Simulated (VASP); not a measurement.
A run of VASP 6.6.1 is set up as follows.

The input INCAR:

```
PREC = Accurate ; ENCUT = 520
EDIFF = 1E-6 ; ISMEAR = -1
SIGMA = 0.1 ; LREAL = F
LASPH = T ; NELM = 150
ALGO = Normal ; ISIF = 2
LWAVE = F ; LCHARG = F
MAGMOM = 0 0 0 0 0 0 0 0 0 0 0 0 ; LORBIT = 11
LSORBIT = T ; GGA_COMPAT = F
LORBMOM = T ; LMAXMIX = 4
GGA = PE ; NBANDS = 58
```

Contents of KPOINTS:

```
regular mesh
0
Gamma
  8 8 8
```

POSCAR

```
SnPt3
1.0
    4.0638830000      0.0000000000      0.0000000000
    0.0000000000      4.0638830000      0.0000000000
    0.0000000000      0.0000000000      4.0638830000
Pt Sn
3 1
Direct
    0.0000000000      0.5000000000      0.5000000000
    0.5000000000      0.0000000000      0.5000000000
    0.5000000000      0.5000000000      0.0000000000
    0.0000000000      0.0000000000      0.0000000000
```

Potentials or basis: VASP PAW PBE potentials, release 64 (Pt, Sn_d).

Run with:

```bash
$ cat potpaw_PBE.64/Pt/POTCAR potpaw_PBE.64/Sn_d/POTCAR > POTCAR
$ mpirun -np 1 vasp_ncl > vasp.out
```

Estimate the pressure.

-0.5 GPa.

Predict the net moment.

0.00 μB per cell.

Moments on the atoms (μB; x, y, z):
```
Pt  0.00 0.00 0.00
Pt  0.00 0.00 0.00
Pt  0.00 0.00 0.00
Sn  0.00 0.00 0.00
```

Run time: the PBE single point with spin-orbit coupling behind this (4 atoms in its input) needed 3.1 min of wall time on one MPI rank of Intel Xeon Platinum 8259CL (Skylake/Cascade Lake). The host was shared with other jobs.
